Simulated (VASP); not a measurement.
# LuP (Fm-3m) in VASP: notebook

The runs below take LuP through relaxation of cell and atoms, with PBEsol.

All numbers are computed with VASP 6.6.1; they aren't measurements. Logs are shortened: lines on timing, memory, paths and dates and some standing lists are left out, and cuts for length are marked.

**1. The cell of the first run**

It takes space group Fm-3m (No. 225, cubic). Conventional cell: a = 5.447 Å, b = 5.447 Å, c = 5.447 Å, α = 90.00°, β = 90.00°, γ = 90.00°. Lu (site symmetry m-3m) has 6 P at 2.72 Å within 3.6 Å. Within 3.6 Å of P (site symmetry m-3m) lie 6 Lu at 2.72 Å.

**2. Relaxation of cell and atoms, PBEsol, target pressure 7 GPa, at which the enthalpy is minimised**

Contents of INCAR:

```
ALGO = Normal
EDIFF = 1E-6
EDIFFG = -0.002
ENCUT = 600
GGA = PS
IBRION = 2
ISIF = 3
ISMEAR = -1
LASPH = True
LCHARG = False
LREAL = False
LWAVE = False
NELM = 80
NSW = 100
PREC = Accurate
PSTRESS = 70.0
SIGMA = 0.05
```

Contents of KPOINTS:

```
k-points
0
Gamma
  16 16 16
```

Contents of POSCAR:

```
LuP
1.0
    0.0000000000      2.7236806390      2.7236806390
    2.7236806390      0.0000000000      2.7236806390
    2.7236806390      2.7236806390      0.0000000000
Lu P
1 1
Direct
    0.0000000000      0.0000000000      0.0000000000
    0.5000000000      0.5000000000      0.5000000000
```

Potentials or basis: VASP PAW PBE potentials, release 64 (Lu, P).

Command:

```console
$ cat potpaw_PBE.64/Lu/POTCAR potpaw_PBE.64/P/POTCAR > POTCAR
$ mpirun -np 1 vasp_std > vasp.out
```

OUTCAR:

```text
EDIFF = 1E-6
   EDIFFG = -0.002
   ENCUT = 600
   GGA = PS
   IBRION = 2
   ISIF = 3
   ISMEAR = -1
   LASPH = True
   LREAL = False
   NELM = 80
   NSW = 100
   PREC = Accurate
   PSTRESS = 70.0

 ion  position               nearest neighbor table
   1  0.000  0.000  0.000-   2 2.72   2 2.72   2 2.72   2 2.72   2 2.72   2 2.72
   2  0.500  0.500  0.500-   1 2.72   1 2.72   1 2.72   1 2.72   1 2.72   1 2.72

  LATTYP: Found a face centered cubic cell.
 ALAT       =     5.4473612780

  Lattice vectors:

 A1 = (   0.0000000000,   2.7236806390,   2.7236806390)
 A2 = (   2.7236806390,   0.0000000000,   2.7236806390)
 A3 = (   2.7236806390,   2.7236806390,   0.0000000000)

Analysis of symmetry for initial positions (statically):
=====================================================================
 Subroutine PRICEL returns:
 Original cell was already a primitive cell.

 Routine SETGRP: Setting up the symmetry group for a
 face centered cubic supercell.

 Subroutine GETGRP returns: Found 48 space group operations
 (whereof 48 operations were pure point group operations)
 out of a pool of 48 trial point group operations.

The static configuration has the point symmetry O_h .

Analysis of symmetry for dynamics (positions and initial velocities):
=====================================================================
 Subroutine PRICEL returns:
 Original cell was already a primitive cell.

 Routine SETGRP: Setting up the symmetry group for a
 face centered cubic supercell.

 Subroutine GETGRP returns: Found 48 space group operations
 (whereof 48 operations were pure point group operations)
 out of a pool of 48 trial point group operations.

The dynamic configuration has the point symmetry O_h .

 Subroutine INISYM returns: Found 48 space group operations
 (whereof 48 operations are pure point group operations),
 and found     1 'primitive' translations

----------------------------------------------------------------------------------------

                                     Primitive cell

  volume of cell :      40.4109

  direct lattice vectors                    reciprocal lattice vectors
     0.000000000  2.723680639  2.723680639    -0.183575120  0.183575120  0.183575120
     2.723680639  0.000000000  2.723680639     0.183575120 -0.183575120  0.183575120
     2.723680639  2.723680639  0.000000000     0.183575120  0.183575120 -0.183575120

  length of vectors
     3.851866099  3.851866099  3.851866099     0.317961435  0.317961435  0.317961435

  position of ions in fractional coordinates (direct lattice)
     0.000000000  0.000000000  0.000000000
     0.500000000  0.500000000  0.500000000

  ion indices of the primitive-cell ions
   primitive index   ion index
                 1           1
                 2           2

----------------------------------------------------------------------------------------

 KPOINTS: k-points

Automatic generation of k-mesh.
 Grid dimensions read from file:
 generate k-points for:   16   16   16

 Generating k-lattice:

  Cartesian coordinates                     Fractional coordinates (reciprocal lattice)
    -0.011473445  0.011473445  0.011473445     0.062500000  0.000000000  0.000000000
     0.011473445 -0.011473445  0.011473445     0.000000000  0.062500000  0.000000000
     0.011473445  0.011473445 -0.011473445     0.000000000  0.000000000  0.062500000

  Length of vectors
     0.019872590  0.019872590  0.019872590

  Shift w.r.t. Gamma in fractional coordinates (k-lattice)
     0.000000000  0.000000000  0.000000000

 Subroutine IBZKPT returns following result:
 ===========================================

 Found    145 irreducible k-points:

 Following reciprocal coordinates:
            Coordinates               Weight
  0.000000  0.000000  0.000000      1.000000
  0.062500  0.000000  0.000000      8.000000
  0.125000  0.000000  0.000000      8.000000
  0.187500  0.000000  0.000000      8.000000
  0.250000  0.000000  0.000000      8.000000
  0.312500  0.000000  0.000000      8.000000
[... 16 lines left out ...]
 -0.125000  0.062500  0.000000     24.000000
 -0.062500  0.062500  0.000000     12.000000
 [... further k-points ...]
   k-points           NKPTS =    145   k-points in BZ     NKDIM =    145   number of bands    NBANDS=     19
   number of dos      NEDOS =    301   number of ions     NIONS =      2
   total plane-waves  NPLWV =  32768
   dimension x,y,z NGX =    32 NGY =   32 NGZ =   32
   dimension x,y,z NGXF=    64 NGYF=   64 NGZF=   64
   ions per type =               1   1
   NGX,Y,Z   is equivalent  to a cutoff of  13.81, 13.81, 13.81 a.u.
   NGXF,Y,Z  is equivalent  to a cutoff of  27.62, 27.62, 27.62 a.u.
 SYSTEM =  unknown system
   PREC   = accura    normal or accurate (medium, high low for compatibility)
   ISTART =      0    job   : 0-new  1-cont  2-samecut
   ICHARG =      2    charge: 1-file 2-atom 10-const
   ISPIN  =      1    spin polarized calculation?
   LNONCOLLINEAR =      F non collinear calculations
   LSORBIT =      F    spin-orbit coupling
   LASPH  =      T    aspherical Exc in radial PAW
   ENCUT  =  600.0 eV  44.10 Ry    6.64 a.u.   7.69  7.69  7.69*2*pi/ulx,y,z
   NELM   =     80;   NELMIN=  2; NELMDL= -5     # of ELM steps
   EDIFF  = 0.1E-05   stopping-criterion for ELM
   LREAL  =      F    real-space projection
   EDIFFG = -.2E-02   stopping-criterion for IOM
   NSW    =    100    number of steps for IOM
   IBRION =      2    ionic relax: 0-MD 1-quasi-New 2-CG
   NFREE  =      1    steps in history (QN), initial steepest desc. (CG)
   ISIF   =      3    stress and relaxation
   ISYM   =      2    0-nonsym 1-usesym 2-fastsym
   POTIM  = 0.5000    time-step for ionic-motion
   TEBEG  =    0.0;   TEEND  =   0.0 temperature during run
   PSTRESS=   70.0 pullay stress
   NELECT =      30.0000    total number of electrons
   NUPDOWN=      -1.0000    fix difference up-down
   EMIN   =  10.00;   EMAX   =-10.00  energy-range for DOS
   EFERMI =   0.00;   METHOD = LEGACY
   ISMEAR =    -1;   SIGMA  =   0.05  broadening in eV -4-tet -1-fermi 0-gaus
   EFERMI_NEDOS =   21; number of points for ismear=-14 and -15
   IALGO  =     38    algorithm
   IMIX   =      4    mixing-type and parameters
     AMIX     =   0.40;   BMIX     =  1.00
     AMIX_MAG =   1.60;   BMIX_MAG =  1.00
  volume/ion in A,a.u.               =      20.21       136.35
  Fermi-wavevector in a.u.,A,eV,Ry     =   1.482344  2.801224 29.896686  2.197344
  Thomas-Fermi vector in A             =   2.596142
   LORBIT       =      0    0 simple, 1 ext, 2 COOP (PROOUT), +10 PAW based schemes
   GGA     = PS    functional components
   LHFCALC =     F    Hartree Fock is set to
   AEXX    =    0.0000 exact exchange contribution
   IVDW    =     0    specifies the selected vdW correction
   LEPSILON=     F    determine dielectric tensor
   LRPA    =     F    only Hartree local field effects (RPA)
 conjugate gradient relaxation of ions
 non-spin polarized calculation
  energy-cutoff  :      600.00
  volume of cell :       40.41
 maximum number of plane-waves:      1369
   NGX = 15   NGY = 15   NGZ = 15

--------------------------------------- Ionic step        1  -------------------------------------------

 number of electron      29.9999997 magnetization

 Free energy of the ion-electron system (eV)
  ---------------------------------------------------
  ext. energy  EPLUGINS =         0.00000000
  ---------------------------------------------------
  free energy    TOTEN  =       -13.91281032 eV

  energy without entropy =      -13.91071675  energy(sigma->0) =      -13.91176353

------------------------ aborting loop because EDIFF is reached ----------------------------------------

  FORCE on cell =-STRESS in cart. coord.  units (eV):
  Direction    XX          YY          ZZ          XY          YZ          ZX
  --------------------------------------------------------------------------------------
  -------------------------------------------------------------------------------------
  Total        0.0925562      0.0925562      0.0925562      0.0000000      0.0000000     -0.0000000
  in kB        3.6695882      3.6695882      3.6695882      0.0000000      0.0000000     -0.0000000
  external PRESSURE =     -66.3304118 kB  Pullay stress =      70.0000000 kB

 VOLUME and BASIS-vectors are now :
 -----------------------------------------------------------------------------
  energy-cutoff  :      600.00
  volume of cell :       40.41
      direct lattice vectors                 reciprocal lattice vectors
     0.000000000  2.723680639  2.723680639    -0.183575120  0.183575120  0.183575120
     2.723680639  0.000000000  2.723680639     0.183575120 -0.183575120  0.183575120
     2.723680639  2.723680639  0.000000000     0.183575120  0.183575120 -0.183575120
[... 122 lines left out ...]
  FREE ENERGIE OF THE ION-ELECTRON SYSTEM (eV)
  ---------------------------------------------------
  free  energy   TOTEN  =       -13.8606886937 eV

  energy  without entropy=      -13.8584207303  energy(sigma->0) =      -13.85955471

  enthalpy is  TOTEN    =       -12.1989672568 eV   P V=        1.6617214369

--------------------------------------- Ionic step        5  -------------------------------------------

 number of electron      30.0000006 magnetization

 Free energy of the ion-electron system (eV)
  ---------------------------------------------------
  ext. energy  EPLUGINS =         0.00000000
  ---------------------------------------------------
  free energy    TOTEN  =       -13.85865569 eV

  energy without entropy =      -13.85638659  energy(sigma->0) =      -13.85752114

 E-fermi :   4.6839     XC(G=0): -11.6165

 val. band max:        4.6662114389   @ k =   0.0625   0.0625   0.0000
 cond. band min:       4.6877556211   @ k =   0.1250   0.1250   0.0000
 fundamental gap:      0.0215441822
 Fermi energy:         4.6839321514

 k-point     1 :       0.0000    0.0000    0.0000
  band No.  band energies     occupation
      1     -50.6086      2.00000
      2     -21.2472      2.00000
      3     -21.2472      2.00000
      4     -21.2472      2.00000
      5      -6.8230      2.00000
      6       0.4262      2.00000
[... 11 lines left out ...]
     18       6.1810      0.00000
     19       7.1635      0.00000
[... 485 lines left out ...]
 k-point    24 :      -0.0625    0.0625    0.0000
  band No.  band energies     occupation
      1     -50.6076      2.00000
      2     -21.2746      2.00000
      3     -21.2546      2.00000
      4     -21.2482      2.00000
      5      -6.6489      2.00000
      6       0.4169      2.00000
[... 11 lines left out ...]
     18       6.7897      0.00000
     19       7.6352      0.00000

 [... further k-points ...]
[... 5 lines left out ...]
  --------------------------------------------------------------------------------------
  -------------------------------------------------------------------------------------
  Total        1.6626365      1.6626365      1.6626365      0.0000000      0.0000000     -0.0000000
  in kB       70.1243999     70.1243999     70.1243999      0.0000000      0.0000000     -0.0000000
  external PRESSURE =       0.1243999 kB  Pullay stress =      70.0000000 kB

 VOLUME and BASIS-vectors are now :
 -----------------------------------------------------------------------------
  energy-cutoff  :      600.00
  volume of cell :       37.99
      direct lattice vectors                 reciprocal lattice vectors
     0.000000000  2.668104997  2.668104997    -0.187398922  0.187398922  0.187398922
     2.668104997  0.000000000  2.668104997     0.187398922 -0.187398922  0.187398922
     2.668104997  2.668104997 -0.000000000     0.187398922  0.187398922 -0.187398922

 POSITION                                       TOTAL-FORCE (eV/Angst)
 -----------------------------------------------------------------------------------
      0.00000      0.00000      0.00000         0.000000      0.000000      0.000000
      2.66810      2.66810      2.66810         0.000000     -0.000000     -0.000000
 -----------------------------------------------------------------------------------
    total drift:                                0.000000     -0.000000     -0.000000

  FREE ENERGIE OF THE ION-ELECTRON SYSTEM (eV)
  ---------------------------------------------------
  free  energy   TOTEN  =       -13.8586556925 eV

  energy  without entropy=      -13.8563865913  energy(sigma->0) =      -13.85752114

  enthalpy is  TOTEN    =       -12.1989686560 eV   P V=        1.6596870365

 reached required accuracy - stopping structural energy minimisation
```

Wall time 15 min (1 thread of Intel Xeon 8259CL, shared host); peak memory 0.31 GiB.

Results:

```yaml
Free_energy: -13.8587 eV
Relaxed_volume: 18.99 Å³/atom
Relaxed_cell: a = 3.773 Å, b = 3.773 Å, c = 3.773 Å, α = 60.00°, β = 60.00°, γ = 60.00°
Space_group_after_relaxing_to_0.1_Å: Fm-3m (No. 225)
Energy_change_on_relaxing_the_run_minimises_the_enthalpy: +27.1 meV/atom
Ionic_steps: 5
Pressure_after_relaxing: 7.0 GPa
Band_gap_on_the_k_mesh: zero (bands 15 and 16 overlap by 1.48 eV)
```

Step by step:
```tsv
step	energy change (eV)	largest force (eV/Å)	pressure (GPa)	volume (Å³)
1	0.0000	0.0000	0.37	40.41
2	0.2103	0.0000	17.00	35.71
3	0.0571	0.0000	7.34	37.92
4	0.0521	0.0000	6.92	38.03
5	0.0542	0.0000	7.01	37.99
```

Final structure:
```
Lu P
1.0
     0.00000    2.66811    2.66811
     2.66811    0.00000    2.66811
     2.66811    2.66811    0.00000
Lu P
1 1
Direct
  0.00000 0.00000 0.00000
  0.50000 0.50000 0.50000
```

Caveat: the cell is relaxed towards a set pressure, so the run minimises the enthalpy, not the energy; the PAW data sets were made with another functional, which shifts forces and pressure a little; spin-orbit coupling is left out, which moves the levels of the heavy elements.

(Part 1 of 3 ends here.)

The gap in the log of VASP goes by the Fermi energy; the results here count the filled bands.